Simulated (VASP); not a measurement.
Write the native input for VASP 6.6.1 that does the following.

```
Task                   : single point
Functional             : PBEsol
Potentials or basis    : VASP PAW PBE potentials, release 64 (Mo_sv, Au)
Cutoff                 : 520 eV
k mesh                 : 9 × 9 × 9
Occupations            : gaussian, width 0.1 eV
Spin                   : no spin polarisation
Dipole correction      : no
Further INCAR settings : ALGO = Normal; EDIFF = 1e-07; NBANDS = 20
```

The structure of MoAu lies in POSCAR:

```
MoAu
1.0
    1.4450502436      0.8343001471      4.6727332329
   -1.4450502436      0.8343001471      4.6727332329
    0.0000000000     -1.6686002942      4.6727332329
Mo Au
1 1
Direct
    0.5000000000      0.5000000000      0.5000000000
    0.0000000000      0.0000000000      0.0000000000
```

The cell comes from a database or a generator and needn't be the stable form of this composition.

The cell isn't the ideal one: Pd replaced by Mo, lengths x 1.033, strained and moved within the space group.

One way to write it, as run:

INCAR

```
SYSTEM = MoAu
PREC = Accurate
ENCUT = 520
EDIFF = 1E-7
ISMEAR = 0
SIGMA = 0.1
LREAL = .False.
LASPH = .True.
NELM = 100
ALGO = Normal
ISIF = 2
LWAVE = .False.
LCHARG = .False.
GGA = PS
NBANDS = 20
```

KPOINTS

```
regular mesh
0
Gamma
  9 9 9
  0 0 0
```

Potentials or basis: VASP PAW PBE potentials, release 64 (Mo_sv, Au).

Run with:

```console
$ cat potpaw_PBE.64/Mo_sv/POTCAR potpaw_PBE.64/Au/POTCAR > POTCAR
$ mpirun -np 1 vasp_std > vasp.out
```

It gave:

```
Pressure               : -11.5 GPa
Band gap on the k mesh : none (metal or under the smearing width)
```

Caveat: the PAW data sets were made with another functional, which shifts forces and pressure a little.

Wall time 82 s on 1 thread of Intel(R) Xeon(R) Platinum 8488C (Sapphire Rapids), on a shared host, peak memory 0.27 GiB.
